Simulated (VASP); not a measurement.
# Hg3Pd in VASP: a series of runs

Runs on Hg3Pd. Level: PBEsol. Tasks: single point, molecular dynamics.

Everything below comes from runs of VASP 6.6.1. Logs are shortened: lines on timing, memory, paths and dates and some standing lists are left out, and cuts for length are marked.

## 1. The cell of the first run

The typed cell holds 8 atoms: a = 8.730 Å, b = 4.365 Å, c = 4.365 Å, α = 90.00°, β = 90.00°, γ = 90.00°.

## 2. Single point, PBEsol

File INCAR:

```
PREC = Accurate
ENCUT = 400
EDIFF = 1E-6
ISMEAR = -1
SIGMA = 0.15
LREAL = False
LASPH = True
NELM = 120
ALGO = Normal
ISIF = 2
LWAVE = False
LCHARG = True
GGA = PS
LELF = True
LVHAR = True
NBANDS = 56
GGA_COMPAT = False
```

File KPOINTS:

```
Automatic mesh
0
Gamma
  1 2 2
```

File POSCAR:

```
Hg3Pd
1.0
    8.7299000000      0.0000000000      0.0000000000
    0.0000000000      4.3649500000      0.0000000000
    0.0000000000      0.0000000000      4.3649500000
Hg Pd
6 2
Direct
    0.2495961008     -0.0037759883      0.4997695277
   -0.0005562492      0.5026286670      0.4964146210
    0.2470889701      0.5007592298     -0.0034756412
    0.7527357702      0.0028027812      0.5060369535
    0.5017781418      0.4994272558      0.4963855256
    0.7505736606      0.5001619721     -0.0005894684
   -0.0004884363     -0.0009324276      0.0048483946
    0.5018092991      0.0006478883      0.0076328480
```

Potentials or basis: VASP PAW PBE potentials, release 64 (Hg, Pd).

Launch:

```sh
$ cat potpaw_PBE.64/Hg/POTCAR potpaw_PBE.64/Pd/POTCAR > POTCAR
$ mpirun -np 1 vasp_std > vasp.out
```

OUTCAR:

```text
PREC = Accurate
   ENCUT = 400
   EDIFF = 1E-6
   ISMEAR = -1
   LREAL = False
   LASPH = True
   NELM = 120
   ISIF = 2
   GGA = PS

 ion  position               nearest neighbor table
   1  0.250  0.996  0.500-   3 3.06   2 3.07   7 3.07   8 3.08   3 3.08   5 3.09   3 3.09   7 3.10
                             2 3.11   5 3.11   3 3.11   8 3.12
   2  0.999  0.503  0.496-   7 3.05   4 3.07   4 3.07   1 3.07   6 3.07   3 3.07   7 3.07   3 3.07
                             6 3.09   7 3.10   1 3.11   7 3.12
   3  0.247  0.501  0.997-   1 3.06   7 3.07   2 3.07   2 3.07   7 3.08   1 3.08   1 3.09   1 3.11
                             5 3.12   8 3.12   5 3.12   8 3.12
   4  0.753  0.003  0.506-   6 3.06   7 3.06   2 3.07   2 3.07   7 3.07   6 3.07   5 3.08   8 3.09
                             8 3.10   6 3.10   5 3.10   6 3.12
   5  0.502  0.499  0.496-   8 3.05   8 3.06   6 3.07   4 3.08   6 3.09   1 3.09   4 3.10   1 3.11
                             3 3.12   3 3.12   8 3.12   8 3.13
   6  0.751  0.500  0.999-   4 3.06   5 3.07   2 3.07   4 3.07   7 3.08   8 3.08   8 3.08   7 3.08
                             5 3.09   2 3.09   4 3.10   4 3.12
   7  1.000  0.999  0.005-   2 3.05   4 3.06   3 3.07   4 3.07   1 3.07   2 3.07   6 3.08   3 3.08
                             6 3.08   2 3.10   1 3.10   2 3.12
   8  0.502  0.001  0.008-   5 3.05   5 3.06   1 3.08   6 3.08   6 3.08   4 3.09   4 3.10   3 3.12
                             3 3.12   5 3.12   1 3.12   5 3.13

  LATTYP: Found a simple tetragonal cell.
 ALAT       =     4.3649500000
 C/A-ratio  =     2.0000000000

  Lattice vectors:

 A1 = (   0.0000000000,   4.3649500000,   0.0000000000)
 A2 = (   0.0000000000,   0.0000000000,   4.3649500000)
 A3 = (   8.7299000000,   0.0000000000,   0.0000000000)

Analysis of symmetry for initial positions (statically):
=====================================================================
 Subroutine PRICEL returns:
 Original cell was already a primitive cell.

 Routine SETGRP: Setting up the symmetry group for a
 simple tetragonal supercell.

 Subroutine GETGRP returns: Found  1 space group operations
 (whereof  1 operations were pure point group operations)
 out of a pool of 16 trial point group operations.

The static configuration has the point symmetry C_1 .

Analysis of symmetry for dynamics (positions and initial velocities):
=====================================================================
 Subroutine PRICEL returns:
 Original cell was already a primitive cell.

 Routine SETGRP: Setting up the symmetry group for a
 simple tetragonal supercell.

 Subroutine GETGRP returns: Found  1 space group operations
 (whereof  1 operations were pure point group operations)
 out of a pool of 16 trial point group operations.

The dynamic configuration has the point symmetry C_1 .

 Subroutine INISYM returns: Found  1 space group operations
 (whereof  1 operations are pure point group operations),
 and found     1 'primitive' translations

----------------------------------------------------------------------------------------

                                     Primitive cell

  volume of cell :     166.3289

  direct lattice vectors                    reciprocal lattice vectors
     8.729900000  0.000000000  0.000000000     0.114548849  0.000000000  0.000000000
     0.000000000  4.364950000  0.000000000     0.000000000  0.229097699  0.000000000
     0.000000000  0.000000000  4.364950000     0.000000000  0.000000000  0.229097699

  length of vectors
     8.729900000  4.364950000  4.364950000     0.114548849  0.229097699  0.229097699

  position of ions in fractional coordinates (direct lattice)
     0.249596101  0.996224012  0.499769528
     0.999443751  0.502628667  0.496414621
     0.247088970  0.500759230  0.996524359
     0.752735770  0.002802781  0.506036954
     0.501778142  0.499427256  0.496385526
     0.750573661  0.500161972  0.999410532
     0.999511564  0.999067572  0.004848395
     0.501809299  0.000647888  0.007632848

  ion indices of the primitive-cell ions
   primitive index   ion index
                 1           1
                 2           2
                 3           3
                 4           4
                 5           5
                 6           6
                 7           7
                 8           8

----------------------------------------------------------------------------------------

 KPOINTS: Automatic mesh

Automatic generation of k-mesh.
 Grid dimensions read from file:
 generate k-points for:    1    2    2

 Generating k-lattice:

  Cartesian coordinates                     Fractional coordinates (reciprocal lattice)
     0.114548849  0.000000000  0.000000000     1.000000000  0.000000000  0.000000000
     0.000000000  0.114548849  0.000000000     0.000000000  0.500000000  0.000000000
     0.000000000  0.000000000  0.114548849     0.000000000  0.000000000  0.500000000

  Length of vectors
     0.114548849  0.114548849  0.114548849

  Shift w.r.t. Gamma in fractional coordinates (k-lattice)
     0.000000000  0.000000000  0.000000000

 Subroutine IBZKPT returns following result:
 ===========================================

 Found      4 irreducible k-points:

 Following reciprocal coordinates:
            Coordinates               Weight
  0.000000  0.000000  0.000000      1.000000
  0.000000  0.500000  0.000000      1.000000
  0.000000  0.000000  0.500000      1.000000
  0.000000  0.500000  0.500000      1.000000
   k-points           NKPTS =      4   k-points in BZ     NKDIM =      4   number of bands    NBANDS=     56
   number of dos      NEDOS =    301   number of ions     NIONS =      8
   total plane-waves  NPLWV =  47040
   dimension x,y,z NGX =    60 NGY =   28 NGZ =   28
   dimension x,y,z NGXF=   120 NGYF=   56 NGZF=   56
   ions per type =               6   2
   NGX,Y,Z   is equivalent  to a cutoff of  11.43, 10.66, 10.66 a.u.
   NGXF,Y,Z  is equivalent  to a cutoff of  22.85, 21.33, 21.33 a.u.
 SYSTEM =  unknown system
   PREC   = accura    normal or accurate (medium, high low for compatibility)
   ISTART =      0    job   : 0-new  1-cont  2-samecut
   ICHARG =      2    charge: 1-file 2-atom 10-const
   ISPIN  =      1    spin polarized calculation?
   LNONCOLLINEAR =      F non collinear calculations
   LSORBIT =      F    spin-orbit coupling
   LASPH  =      T    aspherical Exc in radial PAW
   ENCUT  =  400.0 eV  29.40 Ry    5.42 a.u.  14.24  7.12  7.12*2*pi/ulx,y,z
   NELM   =    120;   NELMIN=  2; NELMDL= -5     # of ELM steps
   EDIFF  = 0.1E-05   stopping-criterion for ELM
   LREAL  =      F    real-space projection
   EDIFFG = 0.1E-04   stopping-criterion for IOM
   NSW    =      0    number of steps for IOM
   IBRION =     -1    ionic relax: 0-MD 1-quasi-New 2-CG
   NFREE  =      0    steps in history (QN), initial steepest desc. (CG)
   ISIF   =      2    stress and relaxation
   ISYM   =      2    0-nonsym 1-usesym 2-fastsym
   POTIM  = 0.5000    time-step for ionic-motion
   TEBEG  =    0.0;   TEEND  =   0.0 temperature during run
   PSTRESS=    0.0 pullay stress
   NELECT =      92.0000    total number of electrons
   NUPDOWN=      -1.0000    fix difference up-down
   EMIN   =  10.00;   EMAX   =-10.00  energy-range for DOS
   EFERMI =   0.00;   METHOD = LEGACY
   ISMEAR =    -1;   SIGMA  =   0.15  broadening in eV -4-tet -1-fermi 0-gaus
   EFERMI_NEDOS =   21; number of points for ismear=-14 and -15
   IALGO  =     38    algorithm
   IMIX   =      4    mixing-type and parameters
     AMIX     =   0.40;   BMIX     =  1.00
     AMIX_MAG =   1.60;   BMIX_MAG =  1.00
  volume/ion in A,a.u.               =      20.79       140.31
  Fermi-wavevector in a.u.,A,eV,Ry     =   1.343842  2.539493 24.570910  1.805911
  Thomas-Fermi vector in A             =   2.471883
   LORBIT       =      0    0 simple, 1 ext, 2 COOP (PROOUT), +10 PAW based schemes
   GGA     = PS    functional components
   LHFCALC =     F    Hartree Fock is set to
   AEXX    =    0.0000 exact exchange contribution
   IVDW    =     0    specifies the selected vdW correction
   LEPSILON=     F    determine dielectric tensor
   LRPA    =     F    only Hartree local field effects (RPA)
 non-spin polarized calculation
  energy-cutoff  :      400.00
  volume of cell :      166.33
 maximum number of plane-waves:      3026
 NGX is ok and might be reduce to    60
   NGX = 29   NGY = 15   NGZ = 15

 number of electron      91.9999981 magnetization

 Free energy of the ion-electron system (eV)
  ---------------------------------------------------
  ext. energy  EPLUGINS =         0.00000000
  ---------------------------------------------------
  free energy    TOTEN  =       -16.07232541 eV

  energy without entropy =      -15.80619134  energy(sigma->0) =      -15.93925838

 E-fermi :   3.9714     XC(G=0): -11.6821

 val. band max:        3.4644747545   @ k =   0.0000   0.0000   0.5000
 cond. band min:       4.1423283319   @ k =   0.0000   0.0000   0.0000
 fundamental gap:      0.6778535774
 Fermi energy:         3.9714210254

 k-point     1 :       0.0000    0.0000    0.0000
  band No.  band energies     occupation
      1      -5.4224      2.00000
      2      -4.2765      2.00000
      3      -4.2613      2.00000
      4      -4.1678      2.00000
      5      -4.1676      2.00000
      6      -4.1673      2.00000
[... 48 lines left out ...]
     55       8.7462      0.00000
     56      10.1702      0.00000

 k-point     2 :       0.0000    0.5000    0.0000
  band No.  band energies     occupation
      1      -4.2680      2.00000
      2      -3.9834      2.00000
      3      -3.8047      2.00000
      4      -3.7988      2.00000
      5      -3.7722      2.00000
      6      -3.5415      2.00000
[... 48 lines left out ...]
     55       9.7688      0.00000
     56      10.1778      0.00000

 k-point     3 :       0.0000    0.0000    0.5000
  band No.  band energies     occupation
      1      -4.2666      2.00000
      2      -3.9832      2.00000
      3      -3.8036      2.00000
      4      -3.8014      2.00000
      5      -3.7722      2.00000
      6      -3.5399      2.00000
[... 48 lines left out ...]
     55       9.7687      0.00000
     56      10.1518      0.00000

 k-point     4 :       0.0000    0.5000    0.5000
  band No.  band energies     occupation
      1      -4.3122      2.00000
      2      -4.3117      2.00000
      3      -4.3105      2.00000
      4      -4.0377      2.00000
      5      -3.7977      2.00000
      6      -3.7974      2.00000
[... 48 lines left out ...]
     55       9.7679      0.00000
     56      10.2385      0.00000

------------------------ aborting loop because EDIFF is reached ----------------------------------------

  FORCE on cell =-STRESS in cart. coord.  units (eV):
  Direction    XX          YY          ZZ          XY          YZ          ZX
  --------------------------------------------------------------------------------------
  -------------------------------------------------------------------------------------
  Total      -10.1576355    -10.1474243    -10.1406569      0.0025277     -0.0032210     -0.0001135
  in kB      -97.8442688    -97.7459080    -97.6807205      0.0243487     -0.0310268     -0.0010930
  external PRESSURE =     -97.7569658 kB  Pullay stress =       0.0000000 kB

 VOLUME and BASIS-vectors are now :
 -----------------------------------------------------------------------------
  energy-cutoff  :      400.00
  volume of cell :      166.33
      direct lattice vectors                 reciprocal lattice vectors
     8.729900000  0.000000000  0.000000000     0.114548849  0.000000000  0.000000000
     0.000000000  4.364950000  0.000000000     0.000000000  0.229097699  0.000000000
     0.000000000  0.000000000  4.364950000     0.000000000  0.000000000  0.229097699

 POSITION                                       TOTAL-FORCE (eV/Angst)
 -----------------------------------------------------------------------------------
      2.17895      4.34847      2.18147         0.066718      0.072163      0.002736
      8.72504      2.19395      2.16682         0.020689     -0.022641     -0.008945
      2.15706      2.18579      4.34978         0.065258     -0.045549     -0.005258
      6.57131      0.01223      2.20883        -0.040416     -0.029524     -0.015643
      4.38047      2.17998      2.16670        -0.065777     -0.002257     -0.003796
      6.55243      2.18318      4.36238        -0.041830      0.019451      0.007598
      8.72564      4.36088      0.02116        -0.009902      0.005270      0.005846
      4.38075      0.00283      0.03332         0.005260      0.003087      0.017462
 -----------------------------------------------------------------------------------
    total drift:                                0.000050      0.000111     -0.001219

  FREE ENERGIE OF THE ION-ELECTRON SYSTEM (eV)
  ---------------------------------------------------
  free  energy   TOTEN  =       -16.0723254141 eV

  energy  without entropy=      -15.8061913364  energy(sigma->0) =      -15.93925838
```

Run time: 49 s. Hardware: 1 thread of AMD EPYC 7R43 (Zen 3), shared host; peak memory 0.17 GiB.

Results:

* Free energy: -16.0723 eV
* Pressure: -9.8 GPa
* Largest force: 0.098 eV/Å
* Band gap on the k mesh: zero (bands 46 and 47 overlap by 0.82 eV)

Forces on the atoms (eV/Å):
```
Hg   0.067  0.072  0.003
Hg   0.021 -0.023 -0.009
Hg   0.065 -0.046 -0.005
Hg  -0.040 -0.030 -0.016
Hg  -0.066 -0.002 -0.004
Hg  -0.042  0.019  0.008
Pd  -0.010  0.005  0.006
Pd   0.005  0.003  0.017
```

Levels at points of the mesh, in eV from the Fermi level:
| k point | band 44 | band 45 | band 46 | band 47 | band 48 | band 49 |
| --- | --- | --- | --- | --- | --- | --- |
| (0.00, 0.00, 0.00) | 0.17 | 0.17 | 0.17 | 1.05 | 1.86 | 1.86 |
| (0.00, 0.50, 0.00) | -1.36 | -0.65 | -0.51 | 1.05 | 3.73 | 3.74 |
| (0.00, 0.00, 0.50) | -1.36 | -0.65 | -0.51 | 1.05 | 3.74 | 3.74 |
| (0.00, 0.50, 0.50) | -1.14 | -1.13 | -1.13 | -0.65 | -0.51 | 0.27 |

Caveat: the k points lie up to 0.72 Å⁻¹ apart, too coarse for converged energies and pressures of a metal; the PAW data sets were made with another functional, which shifts forces and pressure a little; spin-orbit coupling is left out, which moves the levels of the heavy elements.

## 3. Single point, PBEsol

File INCAR:

```
SYSTEM = Hg3Pd
PREC = Accurate
ENCUT = 400
EDIFF = 1E-6
ISMEAR = -1
SIGMA = 0.15
LREAL = .False.
LASPH = .True.
NELM = 120
ALGO = Normal
ISIF = 2
LWAVE = .False.
LCHARG = .False.
GGA = PS
NBANDS = 56
GGA_COMPAT = .False.
```

File KPOINTS:

```
Automatic mesh
0
Gamma
  1 2 2
  0 0 0
```

File POSCAR:

```
Hg3Pd
1.0
    8.7299000000      0.0000000000      0.0000000000
    0.0000000000      4.3649500000      0.0000000000
    0.0000000000      0.0000000000      4.3649500000
Hg Pd
6 2
Direct
    0.2488881889     -0.0062183988      0.5024327885
   -0.0008061948      0.5067240175      0.4952029233
    0.2444329259      0.5029876631     -0.0074832472
    0.7553296143      0.0067219556      0.5123749413
    0.5034520441      0.5011690856      0.4931605173
    0.7512902782      0.4986025040     -0.0032772426
   -0.0004547589      0.0000045820      0.0112658793
    0.5034550224      0.0020275146      0.0178806172
```

Potentials or basis: VASP PAW PBE potentials, release 64 (Hg, Pd).

Launch:

```sh
$ cat potpaw_PBE.64/Hg/POTCAR potpaw_PBE.64/Pd/POTCAR > POTCAR
$ mpirun -np 1 vasp_std > vasp.out
```

It took 48 s on 1 thread of AMD EPYC 7R43 (Zen 3), shared host; peak memory 0.17 GiB.

The run converged. Its results:

```yaml
Free_energy: -16.0632 eV
Pressure: -9.6 GPa
Largest_force: 0.205 eV/Å
Band_gap_on_the_k_mesh: zero (bands 46 and 47 overlap by 0.83 eV)
```

Forces in eV/Å, atoms in the order of the input:
```
Hg   0.137  0.150 -0.026
Hg   0.024 -0.041 -0.050
Hg   0.130 -0.099  0.032
Hg  -0.082 -0.080 -0.058
Hg  -0.123  0.000 -0.025
Hg  -0.079  0.056  0.058
Pd  -0.018  0.013  0.023
Pd   0.011  0.001  0.045
```

Levels at points of the mesh, in eV from the Fermi level:
| k point | band 42 | band 43 | band 44 | band 45 | band 46 | band 47 | band 48 | band 49 | band 50 | band 51 |
| --- | --- | --- | --- | --- | --- | --- | --- | --- | --- | --- |
| (0.00, 0.00, 0.00) | -1.33 | -1.33 | 0.17 | 0.17 | 0.18 | 1.06 | 1.86 | 1.87 | 3.73 | 3.74 |
| (0.00, 0.50, 0.00) | -1.59 | -1.51 | -1.37 | -0.66 | -0.51 | 1.06 | 3.71 | 3.74 | 3.81 | 4.33 |
| (0.00, 0.00, 0.50) | -1.59 | -1.51 | -1.37 | -0.65 | -0.51 | 1.06 | 3.74 | 3.74 | 3.82 | 4.34 |
| (0.00, 0.50, 0.50) | -1.37 | -1.37 | -1.14 | -1.13 | -1.13 | -0.66 | -0.51 | 0.27 | 0.27 | 0.28 |

Caveat: the k points lie up to 0.72 Å⁻¹ apart, too coarse for converged energies and pressures of a metal; the PAW data sets were made with another functional, which shifts forces and pressure a little; spin-orbit coupling is left out, which moves the levels of the heavy elements.

## 4. Molecular dynamics, PBEsol

File INCAR:

```
PREC = Normal
ENCUT = 350
EDIFF = 1E-5
ISMEAR = -1
SIGMA = 0.15
LREAL = F
LASPH = T
NELM = 120
ALGO = Normal
ISIF = 2
LWAVE = F
LCHARG = F
GGA = PS
IBRION = 0
NSW = 25
POTIM = 3.0
TEBEG = 100.0
TEEND = 100.0
ISYM = 0
NELMIN = 4
RANDOM_SEED = 150 0 0
MDALGO = 3
LANGEVIN_GAMMA = 5 5
GGA_COMPAT = F
MAXMIX = 40
```

File KPOINTS:

```
Automatic mesh
0
Gamma
  1 2 2
```

File POSCAR:

```
Hg3Pd
1.0
    8.7299000000      0.0000000000      0.0000000000
    0.0000000000      4.3649500000      0.0000000000
    0.0000000000      0.0000000000      4.3649500000
Hg Pd
6 2
Direct
    0.2500000000      0.0000000000      0.5000000000
    0.0000000000      0.5000000000      0.5000000000
    0.2500000000      0.5000000000      0.0000000000
    0.7500000000      0.0000000000      0.5000000000
    0.5000000000      0.5000000000      0.5000000000
    0.7500000000      0.5000000000      0.0000000000
    0.0000000000      0.0000000000      0.0000000000
    0.5000000000      0.0000000000      0.0000000000
```

Launch:

```sh
$ cat potpaw_PBE.64/Hg/POTCAR potpaw_PBE.64/Pd/POTCAR > POTCAR
$ mpirun -np 1 vasp_std > vasp.out
```

Run time: 4.4 min. Hardware: 1 thread of AMD EPYC 7R43 (Zen 3), shared host; peak memory 0.14 GiB.

The path:
| step | potential energy change (eV) | largest force (eV/Å) | pressure (GPa) | volume (Å³) | temperature (K) |
| --- | --- | --- | --- | --- | --- |
| 1 | 0.0000 | 0.0001 | -10.42 | 166.33 | 99 |
| 2 | 0.0001 | 0.0167 | -10.43 | 166.33 | 98 |
| 3 | 0.0003 | 0.0332 | -10.42 | 166.33 | 95 |
| 4 | 0.0006 | 0.0490 | -10.42 | 166.33 | 96 |
| 5 | 0.0011 | 0.0638 | -10.41 | 166.33 | 97 |
| 6 | 0.0016 | 0.0781 | -10.40 | 166.33 | 90 |
| 7 | 0.0023 | 0.0914 | -10.39 | 166.33 | 89 |
| 8 | 0.0031 | 0.1066 | -10.38 | 166.33 | 95 |
| 9 | 0.0041 | 0.1214 | -10.37 | 166.33 | 101 |
| 10 | 0.0052 | 0.1364 | -10.35 | 166.33 | 113 |
| 11 | 0.0064 | 0.1520 | -10.33 | 166.33 | 121 |
| 12 | 0.0076 | 0.1661 | -10.31 | 166.33 | 128 |
| 13 | 0.0088 | 0.1819 | -10.29 | 166.33 | 133 |
| 14 | 0.0100 | 0.1947 | -10.26 | 166.33 | 134 |
| 15 | 0.0110 | 0.2048 | -10.24 | 166.33 | 136 |
| 16 | 0.0122 | 0.2153 | -10.21 | 166.33 | 134 |
| 17 | 0.0132 | 0.2234 | -10.18 | 166.33 | 123 |
| 18 | 0.0141 | 0.2302 | -10.15 | 166.33 | 116 |
| 19 | 0.0150 | 0.2355 | -10.12 | 166.33 | 117 |
| 20 | 0.0158 | 0.2388 | -10.09 | 166.33 | 116 |
| 21 | 0.0165 | 0.2417 | -10.05 | 166.33 | 112 |
| 22 | 0.0172 | 0.2444 | -10.02 | 166.33 | 101 |
| 23 | 0.0177 | 0.2477 | -9.99 | 166.33 | 95 |
| 24 | 0.0183 | 0.2496 | -9.96 | 166.33 | 92 |
| 25 | 0.0190 | 0.2519 | -9.93 | 166.33 | 93 |

Caveat: the k points lie up to 0.72 Å⁻¹ apart; the PAW data sets were made with another functional, which shifts forces and pressure a little; spin-orbit coupling is left out, which moves the levels of the heavy elements.

## 5. The runs side by side

| task | cell | cutoff (eV) | gap on the mesh (eV) | pressure (GPa) | largest force (eV/Å) |
| --- | --- | --- | --- | --- | --- |
| single point | as given, atomic positions A | 400 | none | -9.8 | 0.10 |
| single point | as given, atomic positions B | 400 | none | -9.6 | 0.20 |
| molecular dynamics | as given, atomic positions C | 350 | - | - | - |

Alike in all rows: level PBEsol; potentials or basis VASP PAW PBE potentials, release 64 (Hg, Pd); no spin polarisation; k mesh 1 × 2 × 2; smearing fermi-dirac 0.15 eV.

Caveats: all runs use coarse meshes; the PAW data sets were made with another functional, which shifts forces and pressure a little; spin-orbit coupling is left out, which moves the levels of the heavy elements.

Total energies depend on the potentials used, so only differences within one code and one set of settings carry meaning.

The gap in the log of VASP goes by the Fermi energy; the results here count the filled bands.